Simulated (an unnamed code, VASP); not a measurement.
# H86C89O17 (amorphous poly(ether ketone) with methanol at 300 K) in two plane-wave programs

One calculation is typed for both programs; each brings its own data sets. How far apart do they land? Of the first pair: The structure shown is the start of the unnamed-code relaxation below; VASP solves that cell, so the two are compared at the walk's first step.

Calculated with the unnamed code; plane waves, with VASP 6.6.1 beside it; PBE with D4.

## (1) The starting structure

The cell holds 192 atoms: 89 C, 17 O and 86 H. Its edges and angles: a = 12.049 Å, b = 12.029 Å, c = 12.128 Å, α = 88.0°, β = 89.4°, γ = 89.7°. As first built, before any earlier steps moved the atoms or strained the cell (in the runner's words): 3 poly(ether ketone) chains of 2 units, 5 methanol placed at random, at 1.14 g/cm^3; overlaps pushed apart, then 20 ps at 800 K with MMFF94 bonds, angles, torsions, charges and radii (Halgren, J. Comput. Chem. 17, 490 (1996)) in harmonic and 12-6 forms; charges of ions scaled by 0.8. Snapshot after 30 ps at 300 K and fixed volume.

## (2) the unnamed code: relaxation, PBE with D4

The unnamed code runs on its default PAW (the set named soft_2) files.

The two programs are compared at the cell with which this relaxation starts, whose forces are those of its first step.

Contents of input.yaml:

```yaml
crystal:
  lattice:
    - [12.04859, 0.0278, 0.06149]
    - [0.0278, 12.02739, 0.21035]
    - [0.06149, 0.21035, 12.12642]
  atoms:
    - { symbol: C, position: [0.60372, 0.52041, 0.48948] }
    - { symbol: C, position: [0.678, 0.42761, 0.51215] }
    - { symbol: C, position: [0.65813, 0.35645, 0.59904] }
    - { symbol: C, position: [0.72736, 0.27154, 0.62367] }
    - { symbol: C, position: [0.81857, 0.25402, 0.56008] }
    - { symbol: C, position: [0.83749, 0.32369, 0.47166] }
    - { symbol: C, position: [0.76898, 0.40961, 0.44838] }
    - { symbol: C, position: [0.89237, 0.16026, 0.57605] }
    - { symbol: O, position: [0.93802, 0.12254, 0.49806] }
    - { symbol: C, position: [0.91229, 0.11236, 0.68474] }
    - { symbol: C, position: [0.89239, 0.16657, 0.77929] }
    - { symbol: C, position: [0.91331, 0.11755, 0.87812] }
    - { symbol: C, position: [0.95522, 0.01335, 0.88305] }
    - { symbol: C, position: [0.97964, 0.95895, 0.79033] }
    - { symbol: C, position: [0.95763, 0.00877, 0.69226] }
    - { symbol: O, position: [0.97924, 0.9641, 0.97988] }
    - { symbol: C, position: [0.89678, 0.94539, 0.05271] }
    - { symbol: C, position: [0.90295, 0.99162, 0.15193] }
    - { symbol: C, position: [0.83177, 0.95902, 0.23262] }
    - { symbol: C, position: [0.7553, 0.87945, 0.21501] }
    - { symbol: C, position: [0.74557, 0.83966, 0.11214] }
    - { symbol: C, position: [0.8153, 0.87273, 0.03074] }
    - { symbol: C, position: [0.69994, 0.82311, 0.30599] }
    - { symbol: O, position: [0.6746, 0.72732, 0.29928] }
    - { symbol: C, position: [0.68416, 0.87742, 0.40801] }
    - { symbol: C, position: [0.7006, 0.81796, 0.50333] }
    - { symbol: C, position: [0.6897, 0.86421, 0.6021] }
    - { symbol: C, position: [0.65749, 0.97212, 0.60598] }
    - { symbol: C, position: [0.63823, 0.03208, 0.51122] }
    - { symbol: C, position: [0.6531, 0.98565, 0.41347] }
[... 156 atom lines left out ...]
    - { symbol: C, position: [0.182, 0.05289, 0.11861] }
    - { symbol: O, position: [0.12649, 0.14939, 0.08879] }
    - { symbol: H, position: [0.19475, 0.00105, 0.05039] }
    - { symbol: H, position: [0.13278, 0.00829, 0.17799] }
    - { symbol: H, position: [0.26002, 0.06982, 0.15447] }
    - { symbol: H, position: [0.18219, 0.19471, 0.05516] }
kpoints:
  mp_grid: { grid: [1, 1, 1] }
hamiltonian:
  xc: pbe
  dispersion: d4
scf:
  occupations: { method: fixed }
output:
  forces: true
  eigenvalues: true
  stress: true
relax:
  f_tol: 0.05
  max_steps: 70
```

Command:

```sh
$ dft run input.yaml --threads 4 --pin off --max-ram 8192MiB --backend cpu --events-out ev --progress --plain --runs-dir out
```

Numbers of over 12 decimals in the logs are rounded to 6 here.

The log of the run:

```text
Warning: output.stress: scf.convergence.dr2_threshold = 1e-7 eV (the SCF's general default) is looser than the 1.08e-8 eV advised for a printed stress (1e-10 eV for each atom of the cell: 192, of which 108 are counted). What an SCF threshold leaves in a stress goes as its square root, and in the free energy as the threshold itself, and one threshold admits the most on a small cell: [figures from the program's tests c [...]
Engine: dft, x86_64-unknown-linux-gnu
Pseudopotentials: kind: paw
Pseudopotential: C, paw, valence charge 4, recommended cutoff 420 eV (normal), C.paw
Pseudopotential: O, paw, valence charge 6, recommended cutoff 420 eV (normal), O.paw
Pseudopotential: H, paw, valence charge 1, recommended cutoff 420 eV (normal), H.paw
Functional definition: PBE
  parameter kappa = 0.804
  parameter beta = 0.066725
  exchange = pbe_x(kappa = kappa, mu = beta*pi^2/3)
  correlation = pbe_c(beta = beta)
Crystal: 192 atoms, lattice volume = 1756.690 Å³
Basis set: ecut = 420 eV, 34333 PW (Γ), exchange–correlation on 162×162×180 points (8 copies of the dense FFT grid, shifted against one another)
Bands: 464, of which v1, the nominal top of the filled ones, is band 272 counted from 1 (271 counted from 0)
Symmetry: 1 space group operations
Space group: P1 (ITA 1), of the structure as read, at distance tolerance 1.2e-4 Å
k-points: 1
Non-local potential: C, projectors of the file, l = 0: 2, l = 1: 2, l = 2: 1
Non-local potential: O, projectors of the file, l = 0: 2, l = 1: 2, l = 2: 1
Non-local potential: H, projectors of the file, l = 0: 2, l = 1: 1
PAW form: soft (Blöchl's): semilocal exchange-correlation on the pseudo side does not see the compensation charge
PAW one-centre angular grid: C, 110 points (default); XC on 64 Gauss nodes
PAW one-centre angular grid: O, 110 points (default); XC on 64 Gauss nodes
PAW one-centre angular grid: H, 110 points (default); XC on 64 Gauss nodes
Initial density: superposition of atomic densities (neutral atoms: chi_scale 0, normalization atom), corrected by the library's trained network
Initial wavefunctions: pseudopotential atomic-orbital guess
Functional: x = pbe(κ = 0.804, μ = 0.219515), c = pbe(β = 0.066725)
SCF iter   1: F=—  HF=-33340.094157 eV  |F-HF|=—  |Δ(HF+E_count)|=         —  Δρ=6.14e-3  dr2=8.53e-1  ethr=1.77e-3  ⟨swp⟩=5.0  Hψ=1627  notcnv=0  defer=189
preconditioner: auto → Resta (q_TF=auto, 2.244 Å⁻¹)  ε∞=2.6  [insulator: Δε(μ)=2.838 eV  Ē_g=16.402 eV  n_scr=344 (ndim 8)  ℏωp=20.6 eV  f_vac=0.161  ε∞_Penn≈2.6]
SCF iter   2: F=—  HF=-33339.887148 eV  |F-HF|=—  |Δ(HF+E_count)|=   2.07e-1  Δρ=2.70e-3  dr2=1.12e-1  ethr=1.57e-4  ⟨swp⟩=2.0  Hψ=708  notcnv=0  defer=189
SCF iter   3: F=—  HF=-33339.879138 eV  |F-HF|=—  |Δ(HF+E_count)|=   8.01e-3  Δρ=1.10e-3  dr2=2.53e-2  ethr=2.07e-5  ⟨swp⟩=3.0  Hψ=548  notcnv=0  defer=190
SCF iter   4: F=—  HF=-33339.882311 eV  |F-HF|=—  |Δ(HF+E_count)|=   3.17e-3  Δρ=5.61e-4  dr2=6.03e-3  ethr=4.66e-6  ⟨swp⟩=2.0  Hψ=733  notcnv=0  defer=190
SCF iter   5: F=—  HF=-33339.881783 eV  |F-HF|=—  |Δ(HF+E_count)|=   5.28e-4  Δρ=2.11e-4  dr2=7.69e-4  ethr=1.11e-6  ⟨swp⟩=2.0  Hψ=547  notcnv=0  defer=190
SCF iter   6: F=—  HF=-33339.881825 eV  |F-HF|=—  |Δ(HF+E_count)|=   4.26e-5  Δρ=9.19e-5  dr2=1.37e-4  ethr=1.41e-7  ⟨swp⟩=2.0  Hψ=543  notcnv=0  defer=190
SCF iter   7: F=-33339.881850 eV  HF=-33339.881849 eV  |F-HF|=6.61e-7  |Δ(HF+E_count)|=   2.38e-5  Δρ=2.66e-5  dr2=1.24e-5  ethr=1.15e-8  ⟨swp⟩=15.0  Hψ=3686  notcnv=0
SCF 1 converged in 7 iterations: F = -33339.881850 eV  dr2 = 1.24e-5
  greatest PAW one-centre occupation: 0.881 electrons in one spin orbital (limit 2), on the O atom at site 8 (counted from 0), in its partial waves of l = 0
relax step   1: F+E_penalty+E_count = -33339.88184989 eV  Δ(F+E_penalty+E_count) = +0.000e0 eV  max|allowed force component| = 3.610e0 eV/Å  Δτ_max = 0.0000 Å  (7 SCF iters, dr2 threshold 6.25e-5 eV, accepted)
Initial density: handed on by an earlier stage of this run
Initial wavefunctions: those handed on with the density
[...]
- { symbol: C, position: [0.479201, 0.254992, 0.363551] }
    - { symbol: H, position: [0.333427, 0.913037, 0.695536] }
    - { symbol: H, position: [0.232965, 0.808655, 0.735929] }
    - { symbol: H, position: [0.205615, 0.950556, 0.757288] }
    - { symbol: H, position: [0.460386, 0.981673, 0.827641] }
    - { symbol: H, position: [0.532417, 0.983754, 0.019651] }
    - { symbol: H, position: [0.268840, 0.765887, 0.126555] }
    - { symbol: H, position: [0.196770, 0.764915, 0.935352] }
    - { symbol: H, position: [0.425360, 0.672302, 0.210776] }
    - { symbol: H, position: [0.358660, 0.550965, 0.367383] }
    - { symbol: H, position: [0.268313, 0.839443, 0.547664] }
    - { symbol: H, position: [0.339110, 0.962093, 0.392452] }
    - { symbol: H, position: [0.255898, 0.470822, 0.708999] }
    - { symbol: H, position: [0.358228, 0.458155, 0.884040] }
    - { symbol: H, position: [0.546094, 0.747713, 0.783813] }
    - { symbol: H, position: [0.452084, 0.754996, 0.604972] }
    - { symbol: H, position: [0.300690, 0.544415, 0.023109] }
    - { symbol: H, position: [0.258860, 0.407380, 0.172647] }
    - { symbol: H, position: [0.602679, 0.402177, 0.267354] }
    - { symbol: H, position: [0.645639, 0.530085, 0.112642] }
    - { symbol: H, position: [0.547003, 0.229200, 0.308870] }
    - { symbol: H, position: [0.438825, 0.180740, 0.399354] }
    - { symbol: H, position: [0.512947, 0.305332, 0.429251] }
    - { symbol: C, position: [0.024854, 0.913653, 0.404497] }
    - { symbol: C, position: [0.029863, 0.799766, 0.359796] }
    - { symbol: C, position: [0.984832, 0.709107, 0.420204] }
    - { symbol: C, position: [-0.000224163, 0.601410, 0.385493] }
    - { symbol: C, position: [0.056306, 0.582373, 0.286302] }
    - { symbol: C, position: [0.093735, 0.673312, 0.221418] }
    - { symbol: C, position: [0.082356, 0.780372, 0.258806] }
    - { symbol: C, position: [0.079775, 0.469895, 0.247474] }
    - { symbol: O, position: [0.077845, 0.450468, 0.147190] }
    - { symbol: C, position: [0.114687, 0.381753, 0.327354] }
    - { symbol: C, position: [0.154472, 0.405687, 0.432194] }
    - { symbol: C, position: [0.197883, 0.322265, 0.500910] }
    - { symbol: C, position: [0.200951, 0.212952, 0.465364] }
    - { symbol: C, position: [0.162700, 0.187502, 0.361131] }
    - { symbol: C, position: [0.121124, 0.271377, 0.292944] }
    - { symbol: O, position: [0.245903, 0.126210, 0.526850] }
    - { symbol: C, position: [0.281880, 0.152387, 0.630882] }
    - { symbol: C, position: [0.204546, 0.171763, 0.714311] }
    - { symbol: C, position: [0.242240, 0.199819, 0.816969] }
    - { symbol: C, position: [0.356396, 0.209707, 0.836826] }
    - { symbol: C, position: [0.432259, 0.185359, 0.752623] }
    - { symbol: C, position: [0.395234, 0.156766, 0.649369] }
    - { symbol: C, position: [0.392208, 0.236338, 0.949359] }
    - { symbol: O, position: [0.323297, 0.244393, 0.025085] }
    - { symbol: C, position: [0.511164, 0.248046, 0.974566] }
    - { symbol: C, position: [0.586292, 0.310691, 0.908849] }
    - { symbol: C, position: [0.694884, 0.324129, 0.942162] }
    - { symbol: C, position: [0.730635, 0.273094, 0.041308] }
    - { symbol: C, position: [0.657683, 0.206672, 0.105163] }
    - { symbol: C, position: [0.548303, 0.196897, 0.072960] }
    - { symbol: O, position: [0.836509, 0.293407, 0.071306] }
    - { symbol: C, position: [0.857839, 0.284335, 0.187447] }
    - { symbol: H, position: [0.088266, 0.923433, 0.468063] }
    - { symbol: H, position: [0.944135, 0.930662, 0.442782] }
[...]
- { symbol: C, position: [0.041678, 0.675401, 0.692928] }
    - { symbol: O, position: [0.088424, 0.689992, 0.798007] }
[...]
- { symbol: C, position: [0.772463, 0.580254, 0.764979] }
    - { symbol: O, position: [0.761988, 0.689223, 0.806013] }
[...]
- { symbol: C, position: [0.844159, 0.577270, 0.098895] }
    - { symbol: O, position: [0.798826, 0.562220, 0.207177] }
[...]
- { symbol: C, position: [0.076789, 0.411253, 0.892324] }
    - { symbol: O, position: [0.035531, 0.512941, 0.933360] }
    - { symbol: H, position: [0.166831, 0.402016, 0.905080] }
    - { symbol: H, position: [0.060702, 0.411313, 0.803295] }
    - { symbol: H, position: [0.034641, 0.339258, 0.932223] }
    - { symbol: H, position: [0.044787, 0.508447, 0.014189] }
    - { symbol: C, position: [0.192324, 0.054387, 0.091610] }
    - { symbol: O, position: [0.124900, 0.150324, 0.070906] }
    - { symbol: H, position: [0.239044, 0.031233, 0.017526] }
    - { symbol: H, position: [0.137426, -0.014746, 0.114897] }
    - { symbol: H, position: [0.251924, 0.067339, 0.158332] }
    - { symbol: H, position: [0.179324, 0.208534, 0.051676] }
```

Run time: 5 min. Hardware: 4 threads of Intel Xeon Platinum 8275CL at 3.00GHz (Skylake/Cascade Lake), shared host; peak memory 2.5 GiB.

## (3) VASP: single point, PBE with D4, start cell, pair 1

The same cell, functional and mesh now go to VASP, with its own data sets.

Lines of VASP's logs that name or quote its potential files are left out.

Contents of INCAR:

```
SYSTEM = H86C89O17
PREC = Accurate
ENCUT = 520
EDIFF = 1E-06
NELM = 120
ISMEAR = 0
SIGMA = 0.01
LREAL = Auto
ALGO = Normal
GGA = PE
IVDW = 13
NBANDS = 416
LORBIT = 11
LWAVE = .FALSE.
LCHARG = .FALSE.
ISIF = 2
LASPH = .TRUE.
GGA_COMPAT = .FALSE.
EFERMI = MIDGAP
NCORE = 4
```

Contents of POSCAR:

```
H86C89O17
1.0
   12.0485900000      0.0278000000      0.0614900000
    0.0278000000     12.0273900000      0.2103500000
    0.0614900000      0.2103500000     12.1264200000
C O H
89 17 86
Direct
    0.6037166735      0.5204084251      0.4894774838
    0.6779980299      0.4276090340      0.5121513473
    0.6581314028      0.3564526611      0.5990433848
    0.7273632784      0.2715377817      0.6236676991
    0.8185687298      0.2540228204      0.5600772947
    0.8374921300      0.3236865683      0.4716573514
    0.7689814312      0.4096071887      0.4483808461
    0.8923719264      0.1602608767      0.5760494173
    0.9122869645      0.1123604501      0.6847419481
    0.8923908054      0.1665671462      0.7792893113
    0.9133132386      0.1175481967      0.8781168808
    0.9552179929      0.0133524422      0.8830516310
    0.9796369561      0.9589462571      0.7903278773
    0.9576298134      0.0087683517      0.6922629201
    0.8967835200      0.9453906202      0.0527108466
    0.9029513482      0.9916232105      0.1519318628
    0.8317683208      0.9590231660      0.2326180392
    0.7553025327      0.8794489812      0.2150069315
    0.7455695779      0.8396572264      0.1121380448
    0.8153026854      0.8727303300      0.0307418193
    0.6999410231      0.8231110330      0.3059863687
    0.6841563537      0.8774186375      0.4080071625
    0.7005974177      0.8179620375      0.5033276062
    0.6897032714      0.8642086729      0.6020988760
    0.6574888259      0.9721189393      0.6059814680
    0.6382301249      0.0320785638      0.5112232220
    0.6531033696      0.9856477867      0.4134698998
    0.6777903764      0.9715466010      0.7948065334
    0.2828108130      0.8848877677      0.7713219418
    0.3282472381      0.8772875917      0.8813630595
[... 156 atom lines left out ...]
    0.0263928626      0.3627158010      0.9305532741
    0.0573936203      0.5156716771      0.0333733558
    0.1947508096      0.0010465432      0.0503862337
    0.1327810946      0.0082867774      0.1779908800
    0.2600188738      0.0698222532      0.1544663906
    0.1821868853      0.1947082019      0.0551638866
```

Contents of KPOINTS:

```
Automatic mesh
0
Gamma
1 1 1
0 0 0
```

PAW data sets: C, O and H (PBE family, release 64).

Command:

```sh
$ mpirun -np 16 vasp_gam
```

The log of the run:

```text
[banner, memory and clock lines left out]
running   16 mpi-ranks, on    1 nodes
[...]
LDA part: xc-table for (Slater+PW92), standard interpolation
 POSCAR, INCAR and KPOINTS ok, starting setup
[...]
entering main loop
       N       E                     dE             d eps       ncg     rms          rms(c)
DAV:   1     0.386337955424E+04    0.38634E+04   -0.29723E+05   840   0.124E+03
DAV:   2    -0.933154353697E+03   -0.47965E+04   -0.45322E+04  1024   0.303E+02
DAV:   3    -0.133911172694E+04   -0.40596E+03   -0.40123E+03  1024   0.887E+01
DAV:   4    -0.134795093143E+04   -0.88392E+01   -0.88049E+01  1064   0.146E+01
[...]
DAV:  17    -0.121824681972E+04    0.91083E-05   -0.10208E-05  1000   0.105E-02    0.642E-03
DAV:  18    -0.121824681820E+04    0.15211E-05   -0.11182E-05  1016   0.860E-03    0.536E-03
DAV:  19    -0.121824681824E+04   -0.37388E-07   -0.58745E-06  1024   0.564E-03
   1 F= -.12324011E+04 E0= -.12324011E+04  d E =0.000000E+00
```

Parts of OUTCAR (step 3):

```text
  FREE ENERGIE OF THE ION-ELECTRON SYSTEM (eV)
  ---------------------------------------------------
  free  energy   TOTEN  =     -1232.4011149827 eV

  energy  without entropy=    -1232.4011149827  energy(sigma->0) =    -1232.40111498
```

The run ends at a pressure of 16.19 GPa, with forces up to 4.6 eV/Å.

## (4) Differences

Known differences besides the potentials themselves: fixed occupations in the unnamed code, narrow Gaussian smearing in VASP; the cutoff is 420 eV in the unnamed code and 520 eV in VASP (PREC = Accurate, projectors in real space). Total energies have different zeros and are not compared.

Forces on 7 of the 192 atoms, those with the largest forces and the largest differences (eV/Å; atoms numbered as in POSCAR):

| atom | unnamed code x, y, z | VASP x, y, z |
| --- | --- | --- |
| C8 | -0.851, 0.765, 1.513 | -1.111, 0.996, 1.970 |
| O90 | 1.791, -1.552, -3.175 | 2.066, -1.789, -3.656 |
| O92 | -1.055, -3.610, -0.300 | -1.190, -4.160, -0.357 |
| O94 | 1.819, 3.305, 0.973 | 2.095, 3.809, 1.117 |
| O96 | 2.934, 2.051, 0.522 | 3.380, 2.338, 0.568 |
| O98 | -0.320, -0.770, -3.528 | -0.369, -0.871, -4.069 |
| O100 | -2.440, 0.084, 2.914 | -2.831, 0.085, 3.345 |

The forces differ by 89 meV/Å r.m.s., which is 10.1 % of the r.m.s. force of 0.877 eV/Å (both taken over all components).

## (5) the unnamed code: relaxation, PBE with D4

This run makes the geometry at which the two programs are then compared.

The structure compared here is the end of the unnamed-code relaxation.

This is the run of step 2 again, met here at its other cell.

## (6) VASP: single point, PBE with D4, relaxed atoms in a fixed cell, pair 2

The same cell, functional and mesh now go to VASP, with its own data sets.

INCAR, as its differences from that of step 3:

```diff
@@ -2,3 +2,3 @@
 PREC = Accurate
-ENCUT = 520
+ENCUT = 600
 EDIFF = 1E-06
```

Contents of POSCAR:

```
H86C89O17
1.0
   12.0485900000      0.0278000000      0.0614900000
    0.0278000000     12.0273900000      0.2103500000
    0.0614900000      0.2103500000     12.1264200000
C O H
89 17 86
Direct
    0.5796400000      0.5355600000      0.4936800000
    0.6630600000      0.4455400000      0.5159200000
    0.6485900000      0.3709400000      0.6062800000
    0.7244600000      0.2859800000      0.6284500000
    0.8162300000      0.2716200000      0.5580100000
    0.8310100000      0.3461100000      0.4677500000
    0.7563900000      0.4326600000      0.4474800000
    0.8922300000      0.1740200000      0.5667500000
    0.9165200000      0.1201100000      0.6760400000
    0.9058400000      0.1755700000      0.7756600000
    0.9319700000      0.1220800000      0.8755000000
    0.9690500000      0.0119500000      0.8754600000
    0.9838300000      0.9558900000      0.7775600000
    0.9570900000      0.0103900000      0.6786600000
    0.9070600000      0.9407400000      0.0475500000
    0.9077100000      0.9970000000      0.1458700000
    0.8311700000      0.9672600000      0.2282700000
    0.7549000000      0.8817000000      0.2124600000
    0.7496100000      0.8333900000      0.1088400000
    0.8255200000      0.8622700000      0.0262900000
    0.6967400000      0.8251400000      0.3067700000
    0.6823500000      0.8810200000      0.4123700000
    0.6997400000      0.8185900000      0.5104500000
    0.6915200000      0.8661900000      0.6129900000
    0.6608900000      0.9785300000      0.6179400000
    0.6414400000      0.0417100000      0.5204200000
    0.6535900000      0.9937800000      0.4189000000
    0.6860100000      0.9768000000      0.8127800000
    0.2714500000      0.8870100000      0.7578200000
    0.3215800000      0.8766500000      0.8698800000
[... 156 atom lines left out ...]
    0.0346400000      0.3392600000      0.9322200000
    0.0447900000      0.5084500000      0.0141900000
    0.2390400000      0.0312300000      0.0175300000
    0.1374300000      0.9852500000      0.1149000000
    0.2519200000      0.0673400000      0.1583300000
    0.1793200000      0.2085300000      0.0516800000
```

KPOINTS is that of step 3.

Command:

```sh
$ mpirun -np 16 vasp_gam
```

The log of the run:

```text
[... set-up lines as in an earlier step ...]
 entering main loop
       N       E                     dE             d eps       ncg     rms          rms(c)
DAV:   1     0.404364142726E+04    0.40436E+04   -0.31638E+05   832   0.139E+03
DAV:   2    -0.881346600043E+03   -0.49250E+04   -0.46162E+04  1032   0.310E+02
DAV:   3    -0.132004887608E+04   -0.43870E+03   -0.43298E+03  1048   0.924E+01
DAV:   4    -0.133021572397E+04   -0.10167E+02   -0.10126E+02  1040   0.156E+01
[...]
DAV:  16    -0.122747671272E+04    0.36311E-05   -0.42381E-05   944   0.135E-02    0.106E-02
DAV:  17    -0.122747670974E+04    0.29798E-05   -0.88733E-06  1008   0.808E-03    0.521E-03
DAV:  18    -0.122747670954E+04    0.20112E-06   -0.70198E-06   968   0.628E-03
   1 F= -.12416303E+04 E0= -.12416303E+04  d E =0.000000E+00
```

Parts of OUTCAR (step 6):

```text
  FREE ENERGIE OF THE ION-ELECTRON SYSTEM (eV)
  ---------------------------------------------------
  free  energy   TOTEN  =     -1241.6303496401 eV

  energy  without entropy=    -1241.6303496401  energy(sigma->0) =    -1241.63034964
```

The run ends at a pressure of 1.17 GPa, with forces up to 0.43 eV/Å.

[end of part 1 of 2]

[Lines on the potential files, build, host, timing and source positions are cut from VASP's logs without a mark.]

[Logs are printed without paths, hosts, clocks, repeated set-up lines and the standing remarks that a program may print on its own settings, such as how far it seeks lower states.]

[Hosts, paths, dates, database ids (printed as entryN), source tags and the programs' standing remarks are cut or masked in the printed files.]

[VASP runs that did not converge can be left out without a line of their own.]

[The MMFF94 radii named for the starting cell were scaled by 0.96; in molecules described by MMFF94, hydrogen bound to N, O or S took a small fixed 12-6 site in their place.]
